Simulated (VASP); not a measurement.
# BePd (P4/mmm) in VASP: further runs, part 2 of 3

VASP 6.6.1.

### 3 Single point, r2SCAN (strain +0.000 along x and y, +0.030 along z)

File POSCAR:

```
BePd
1.0
    2.8130000000      0.0000000000      0.0000000000
    0.0000000000      2.8130000000      0.0000000000
    0.0000000000      0.0000000000      2.8973900000
Be Pd
1 1
Direct
    0.0000000000      0.0000000000      0.0000000000
    0.5000000000      0.5000000000      0.5000000000
```

File INCAR.step1:

```
SYSTEM = BePd
  ALGO = Normal
  EDIFF = 1E-4
  ENCUT = 520
  GGA = PE
  ISMEAR = 0
  LASPH = .True.
  LCHARG = .False.
  LREAL = .False.
  LWAVE = .True.
  NBANDS = 13
  NELM = 100
  PREC = Accurate
  SIGMA = 0.15
```

File INCAR.step2:

```
SYSTEM = BePd
  ALGO = Normal
  EDIFF = 1E-7
  ENCUT = 520
  ISIF = 2
  ISMEAR = 0
  ISTART = 1
  LASPH = .True.
  LCHARG = .False.
  LMIXTAU = .True.
  LREAL = .False.
  LWAVE = .False.
  METAGGA = R2SCAN
  NBANDS = 13
  NELM = 100
  PREC = Accurate
  SIGMA = 0.15
```

File KPOINTS:

```
k-points
0
Gamma
  16 16 16
  0 0 0
```

Potentials or basis: VASP PAW PBE potentials, release 64 (Be, Pd).

On the command line:

```sh
> cat potpaw_PBE.64/Be/POTCAR potpaw_PBE.64/Pd/POTCAR > POTCAR
> cp INCAR.step1 INCAR
> mpirun -np 1 vasp_std > vasp.out
> cp INCAR.step2 INCAR
> mpirun -np 1 vasp_std > vasp.out
```

OUTCAR:

```text
SYSTEM = BePd
   EDIFF = 1E-7
   ENCUT = 520
   ISIF = 2
   ISMEAR = 0
   ISTART = 1
   LASPH = .True.
   LREAL = .False.
   METAGGA = R2SCAN
   NELM = 100
   PREC = Accurate

 ion  position               nearest neighbor table
   1  0.000  0.000  0.000-   2 2.46   2 2.46   2 2.46   2 2.46   2 2.46   2 2.46   2 2.46   2 2.46

   2  0.500  0.500  0.500-   1 2.46   1 2.46   1 2.46   1 2.46   1 2.46   1 2.46   1 2.46   1 2.46

  LATTYP: Found a simple tetragonal cell.
 ALAT       =     2.8130000000
 C/A-ratio  =     1.0300000000

  Lattice vectors:

 A1 = (   2.8130000000,   0.0000000000,   0.0000000000)
 A2 = (   0.0000000000,   2.8130000000,   0.0000000000)
 A3 = (   0.0000000000,   0.0000000000,   2.8973900000)

Analysis of symmetry for initial positions (statically):
=====================================================================
 Subroutine PRICEL returns:
 Original cell was already a primitive cell.

 Routine SETGRP: Setting up the symmetry group for a
 simple tetragonal supercell.

 Subroutine GETGRP returns: Found 16 space group operations
 (whereof 16 operations were pure point group operations)
 out of a pool of 16 trial point group operations.

The static configuration has the point symmetry D_4h.
[... 168 lines left out ...]

 k-point     1 :       0.0000    0.0000    0.0000
  band No.  band energies     occupation
      1      -0.6223      2.00000
      2       3.7415      2.00000
      3       3.8229      2.00000
      4       6.9517      2.00000
      5       6.9517      2.00000
      6       7.0695      2.00000
      7      14.6270      0.00000
      8      15.5486      0.00000
      9      15.5486      0.00000
     10      23.6969      0.00000
     11      24.0987      0.00000
     12      26.9665      0.00000
     13      30.4439      0.00000
[... 354 lines left out ...]
  band No.  band energies     occupation
      1       2.6769      2.00000
      2       3.9486      2.00000
      3       4.5347      2.00000
      4       5.3460      2.00000
      5       6.1448      2.00000
      6       6.8995      2.00000
      7       9.4874      0.31888
      8      18.6449      0.00000
      9      19.7876      0.00000
     10      22.0455      0.00000
     11      23.0147      0.00000
     12      24.7094      0.00000
     13      26.6447      0.00000

 [... further k-points ...]
[... 5 lines left out ...]
  --------------------------------------------------------------------------------------
  -------------------------------------------------------------------------------------
  Total       -0.6887144     -0.6887144     -0.6597881      0.0000000      0.0000000      0.0000000
  in kB      -48.1286127    -48.1286127    -46.1071853      0.0000000      0.0000000      0.0000000
  external PRESSURE =     -47.4548036 kB  Pullay stress =       0.0000000 kB

 VOLUME and BASIS-vectors are now :
 -----------------------------------------------------------------------------
  energy-cutoff  :      520.00
  volume of cell :       22.93
      direct lattice vectors                 reciprocal lattice vectors
     2.813000000  0.000000000  0.000000000     0.355492357  0.000000000  0.000000000
     0.000000000  2.813000000  0.000000000     0.000000000  0.355492357  0.000000000
     0.000000000  0.000000000  2.897390000     0.000000000  0.000000000  0.345138211

 POSITION                                       TOTAL-FORCE (eV/Angst)
 -----------------------------------------------------------------------------------
      0.00000      0.00000      0.00000         0.000000      0.000000      0.000000
      1.40650      1.40650      1.44870         0.000000      0.000000      0.000000
 -----------------------------------------------------------------------------------
    total drift:                                0.000000     -0.000000     -0.000000

  FREE ENERGIE OF THE ION-ELECTRON SYSTEM (eV)
  ---------------------------------------------------
  free  energy   TOTEN  =       -28.4543362572 eV

  energy  without entropy=      -28.4461474104  energy(sigma->0) =      -28.45024183
```

OUTCAR.step1:

```text
SYSTEM = BePd
   EDIFF = 1E-4
   ENCUT = 520
   GGA = PE
   ISMEAR = 0
   LASPH = .True.
   LREAL = .False.
[... 607 lines left out ...]
      0.00000      0.00000      0.00000         0.000000      0.000000      0.000000
      1.40650      1.40650      1.44870         0.000000      0.000000      0.000000
 -----------------------------------------------------------------------------------
    total drift:                                0.000000     -0.000000     -0.000000

  FREE ENERGIE OF THE ION-ELECTRON SYSTEM (eV)
  ---------------------------------------------------
  free  energy   TOTEN  =       -10.1453646931 eV

  energy  without entropy=      -10.1367559712  energy(sigma->0) =      -10.14106033
```

Wall time 10 min (1 thread of Oxide Virtual Turin-like, shared host); peak memory 0.21 GiB.

What came out:

```
Free energy            : -28.4543 eV
Pressure               : -4.7 GPa
Band gap on the k mesh : zero (band 6 reaches 14.41 eV, above the bottom of band 7 at 7.99 eV)
```

Stress tensor (GPa, compression positive):
```
-4.81  0.00  0.00
 0.00 -4.81  0.00
 0.00  0.00 -4.61
```

Caveat: the cell differs from its parent crystal (strain +0.000 along x and y, +0.030 along z); the PAW data sets were made with another functional, which shifts forces and pressure a little.

### 4 Single point, r2SCAN (strain +0.030 along x and y, -0.030 along z)

File POSCAR:

```
BePd
1.0
    2.8973900000      0.0000000000      0.0000000000
    0.0000000000      2.8973900000      0.0000000000
    0.0000000000      0.0000000000      2.7286100000
Be Pd
1 1
Direct
    0.0000000000      0.0000000000      0.0000000000
    0.5000000000      0.5000000000      0.5000000000
```

File INCAR.step1:

```
SYSTEM = BePd
ALGO     = Normal         ! electronic algorithm
EDIFF    = 1E-4           ! SCF threshold, eV
ENCUT    = 520            ! plane-wave cutoff, eV
GGA      = PE             ! functional
ISMEAR   = 0              ! smearing method
LASPH    = .TRUE.         ! aspherical terms in the spheres
LCHARG   = .FALSE.        ! write CHGCAR
LREAL    = .FALSE.        ! projectors in reciprocal space
LWAVE    = .TRUE.         ! write WAVECAR
NBANDS   = 13             ! bands
NELM     = 100            ! most SCF steps
PREC     = Accurate       ! precision mode
SIGMA    = 0.15           ! smearing width, eV
```

File INCAR.step2:

```
SYSTEM = BePd
ALGO     = Normal         ! electronic algorithm
EDIFF    = 1E-7           ! SCF threshold, eV
ENCUT    = 520            ! plane-wave cutoff, eV
ISIF     = 2              ! what is computed and relaxed
ISMEAR   = 0              ! smearing method
ISTART   = 1            
LASPH    = .TRUE.         ! aspherical terms in the spheres
LCHARG   = .FALSE.        ! write CHGCAR
LMIXTAU  = .TRUE.       
LREAL    = .FALSE.        ! projectors in reciprocal space
LWAVE    = .FALSE.        ! write WAVECAR
METAGGA  = R2SCAN         ! meta-GGA
NBANDS   = 13             ! bands
NELM     = 100            ! most SCF steps
PREC     = Accurate       ! precision mode
SIGMA    = 0.15           ! smearing width, eV
```

File KPOINTS:

```
k-points
0
G
  16 16 16
  0 0 0
```

Potentials or basis: VASP PAW PBE potentials, release 64 (Be, Pd).

On the command line:

```sh
> cat potpaw_PBE.64/Be/POTCAR potpaw_PBE.64/Pd/POTCAR > POTCAR
> cp INCAR.step1 INCAR
> mpirun -np 1 vasp_std > vasp.out
> cp INCAR.step2 INCAR
> mpirun -np 1 vasp_std > vasp.out
```

OUTCAR:

```text
SYSTEM = BePd
   EDIFF = 1E-7
   ENCUT = 520
   ISIF = 2
   ISMEAR = 0
   ISTART = 1
   LASPH = .TRUE.
   LREAL = .FALSE.
   METAGGA = R2SCAN
   NELM = 100
   PREC = Accurate

 ion  position               nearest neighbor table
   1  0.000  0.000  0.000-   2 2.46   2 2.46   2 2.46   2 2.46   2 2.46   2 2.46   2 2.46   2 2.46

   2  0.500  0.500  0.500-   1 2.46   1 2.46   1 2.46   1 2.46   1 2.46   1 2.46   1 2.46   1 2.46

  LATTYP: Found a simple tetragonal cell.
 ALAT       =     2.8973900000
 C/A-ratio  =     0.9417475728

  Lattice vectors:

 A1 = (   2.8973900000,   0.0000000000,   0.0000000000)
 A2 = (   0.0000000000,   2.8973900000,   0.0000000000)
 A3 = (   0.0000000000,   0.0000000000,   2.7286100000)

Analysis of symmetry for initial positions (statically):
=====================================================================
 Subroutine PRICEL returns:
 Original cell was already a primitive cell.

 Routine SETGRP: Setting up the symmetry group for a
 simple tetragonal supercell.

 Subroutine GETGRP returns: Found 16 space group operations
 (whereof 16 operations were pure point group operations)
 out of a pool of 16 trial point group operations.

The static configuration has the point symmetry D_4h.
[... 168 lines left out ...]

 k-point     1 :       0.0000    0.0000    0.0000
  band No.  band energies     occupation
      1      -0.6144      2.00000
      2       3.7025      2.00000
      3       3.8662      2.00000
      4       6.8305      2.00000
      5       7.1283      2.00000
      6       7.1283      2.00000
      7      14.6315      0.00000
      8      14.6315      0.00000
      9      16.5480      0.00000
     10      23.6187      0.00000
     11      23.9417      0.00000
     12      27.2833      0.00000
     13      30.4963      0.00000
[... 354 lines left out ...]
  band No.  band energies     occupation
      1       2.5476      2.00000
      2       3.7313      2.00000
      3       4.3390      2.00000
      4       5.8477      2.00000
      5       5.9579      2.00000
      6       7.0943      2.00000
      7       9.0560      1.98853
      8      18.1129      0.00000
      9      20.7755      0.00000
     10      21.2209      0.00000
     11      23.4155      0.00000
     12      26.5121      0.00000
     13      26.7012      0.00000

 [... further k-points ...]
[... 5 lines left out ...]
  --------------------------------------------------------------------------------------
  -------------------------------------------------------------------------------------
  Total       -0.9898710     -0.9898710      0.2600687      0.0000000     -0.0000000      0.0000000
  in kB      -69.2362953    -69.2362953     18.1904437      0.0000000     -0.0000000      0.0000000
  external PRESSURE =     -40.0940490 kB  Pullay stress =       0.0000000 kB

 VOLUME and BASIS-vectors are now :
 -----------------------------------------------------------------------------
  energy-cutoff  :      520.00
  volume of cell :       22.91
      direct lattice vectors                 reciprocal lattice vectors
     2.897390000  0.000000000  0.000000000     0.345138211  0.000000000  0.000000000
     0.000000000  2.897390000  0.000000000     0.000000000  0.345138211  0.000000000
     0.000000000  0.000000000  2.728610000     0.000000000  0.000000000  0.366486966

 POSITION                                       TOTAL-FORCE (eV/Angst)
 -----------------------------------------------------------------------------------
      0.00000      0.00000      0.00000         0.000000      0.000000      0.000000
      1.44870      1.44870      1.36431         0.000000      0.000000      0.000000
 -----------------------------------------------------------------------------------
    total drift:                                0.000000     -0.000000     -0.000000

  FREE ENERGIE OF THE ION-ELECTRON SYSTEM (eV)
  ---------------------------------------------------
  free  energy   TOTEN  =       -28.4367800160 eV

  energy  without entropy=      -28.4286691516  energy(sigma->0) =      -28.43272458
```

OUTCAR.step1:

```text
SYSTEM = BePd
   EDIFF = 1E-4
   ENCUT = 520
   GGA = PE
   ISMEAR = 0
   LASPH = .TRUE.
   LREAL = .FALSE.
[... 607 lines left out ...]
      0.00000      0.00000      0.00000         0.000000      0.000000      0.000000
      1.44870      1.44870      1.36431         0.000000      0.000000      0.000000
 -----------------------------------------------------------------------------------
    total drift:                                0.000000     -0.000000     -0.000000

  FREE ENERGIE OF THE ION-ELECTRON SYSTEM (eV)
  ---------------------------------------------------
  free  energy   TOTEN  =       -10.1278491942 eV

  energy  without entropy=      -10.1193877886  energy(sigma->0) =      -10.12361849
```

OSZICAR.step1:

```text
N       E                     dE             d eps       ncg     rms          rms(c)
DAV:   1     0.474078119223E+02    0.47408E+02   -0.62606E+03 10618   0.872E+02
DAV:   2    -0.994943880814E+01   -0.57357E+02   -0.53538E+02 12525   0.185E+02
DAV:   3    -0.109631472099E+02   -0.10137E+01   -0.10106E+01 12975   0.249E+01
DAV:   4    -0.109695137982E+02   -0.63666E-02   -0.63659E-02 12788   0.226E+00
DAV:   5    -0.109696405051E+02   -0.12671E-03   -0.12671E-03 13194   0.308E-01    0.931E+00
DAV:   6    -0.102489379777E+02    0.72070E+00   -0.71776E+00 11700   0.193E+01    0.320E+00
DAV:   7    -0.101423583765E+02    0.10658E+00   -0.56417E-01 11335   0.596E+00    0.171E+00
DAV:   8    -0.101289110314E+02    0.13447E-01   -0.40446E-03 12700   0.475E-01    0.439E-01
DAV:   9    -0.101278403413E+02    0.10707E-02   -0.13780E-03 13014   0.244E-01    0.273E-02
DAV:  10    -0.101278491942E+02   -0.88529E-05   -0.21714E-05  6775   0.414E-02
   1 F= -.10127849E+02 E0= -.10123618E+02  d E =-.846141E-02
```

It took 8.3 min on 1 thread of Oxide Virtual Turin-like, shared host; peak memory 0.21 GiB.

What came out:

| Quantity | Value |
| --- | --- |
| Free energy | -28.4368 eV |
| Pressure | -4.0 GPa |
| Band gap on the k mesh | zero (band 6 reaches 14.44 eV, above the bottom of band 7 at 7.86 eV) |

Levels at points of the mesh, in eV from the Fermi level:
| k point | band 3 | band 4 | band 5 | band 6 | band 7 | band 8 | band 9 | band 10 |
| --- | --- | --- | --- | --- | --- | --- | --- | --- |
| (0.00, 0.00, 0.00) | -5.46 | -2.49 | -2.20 | -2.20 | 5.31 | 5.31 | 7.22 | 14.29 |
| (0.50, 0.00, 0.00) | -5.07 | -4.01 | -3.42 | -2.08 | -0.25 | 10.52 | 11.61 | 11.89 |
| (0.50, 0.50, 0.00) | -3.02 | -3.02 | -2.01 | -2.01 | -1.47 | 5.14 | 5.75 | 10.52 |
| (0.00, 0.00, 0.50) | -4.40 | -4.09 | -4.09 | -2.29 | 0.69 | 10.82 | 10.82 | 11.72 |
| (0.50, 0.00, 0.50) | -3.59 | -3.34 | -1.79 | -1.45 | -1.15 | 6.06 | 6.36 | 9.26 |
| (0.50, 0.50, 0.50) | -6.27 | -1.36 | -0.98 | 5.12 | 5.94 | 5.94 | 6.05 | 6.50 |

Caveat: the cell differs from its parent crystal (strain +0.030 along x and y, -0.030 along z); the PAW data sets were made with another functional, which shifts forces and pressure a little.

### 5 Single point, r2SCAN (strain +0.015 along x and y, +0.000 along z)

File POSCAR:

```
BePd
1.0
    2.8551950000      0.0000000000      0.0000000000
    0.0000000000      2.8551950000      0.0000000000
    0.0000000000      0.0000000000      2.8130000000
Be Pd
1 1
Direct
    0.0000000000      0.0000000000      0.0000000000
    0.5000000000      0.5000000000      0.5000000000
```

File INCAR.step1:

```
  ALGO = Normal
  EDIFF = 1E-4
  ENCUT = 520
  GGA = PE
  ISMEAR = 0
  LASPH = True
  LCHARG = False
  LREAL = False
  LWAVE = True
  NBANDS = 13
  NELM = 100
  PREC = Accurate
  SIGMA = 0.15
```

File INCAR.step2:

```
  ALGO = Normal
  EDIFF = 1E-6
  ENCUT = 520
  ISIF = 2
  ISMEAR = 0
  ISTART = 1
  LASPH = True
  LCHARG = False
  LMIXTAU = True
  LREAL = False
  LWAVE = False
  METAGGA = R2SCAN
  NBANDS = 13
  NELM = 100
  PREC = Accurate
  SIGMA = 0.15
```

File KPOINTS:

```
k-points
0
Gamma
  16 16 16
```

On the command line:

```sh
> cat potpaw_PBE.64/Be/POTCAR potpaw_PBE.64/Pd/POTCAR > POTCAR
> cp INCAR.step1 INCAR
> mpirun -np 1 vasp_std > vasp.out
> cp INCAR.step2 INCAR
> mpirun -np 1 vasp_std > vasp.out
```

Run time: 9 min. Hardware: 1 thread of Oxide Virtual Turin-like, shared host; peak memory 0.21 GiB.

Results (log left out):

```
Free energy            : -28.4536 eV
Pressure               : -4.8 GPa
Band gap on the k mesh : zero (band 6 reaches 14.41 eV, above the bottom of band 7 at 7.99 eV)
```

Stress tensor (GPa, compression positive):
```
-5.03  0.00  0.00
 0.00 -5.03  0.00
 0.00  0.00 -4.44
```

Levels at points of the mesh, in eV from the Fermi level:
```
           k point  band 4  band 5  band 6  band 7  band 8  band 9
(0.00, 0.00, 0.00)   -2.45   -2.39   -2.39    5.68    5.68    6.15
(0.50, 0.00, 0.00)   -3.97   -3.83   -2.25   -0.11   10.76   11.02
(0.50, 0.50, 0.00)   -3.34   -1.90   -1.90   -1.40    5.47    5.98
(0.00, 0.00, 0.50)   -3.99   -3.99   -2.29    0.12   10.83   10.83
(0.50, 0.00, 0.50)   -3.42   -1.85   -1.77   -1.32    5.70    6.12
(0.50, 0.50, 0.50)   -1.32   -1.23    5.01    5.85    5.85    5.87
```

Caveat: the cell differs from its parent crystal (strain +0.015 along x and y, +0.000 along z); the PAW data sets were made with another functional, which shifts forces and pressure a little.

(Part 2 of 3 ends here.)
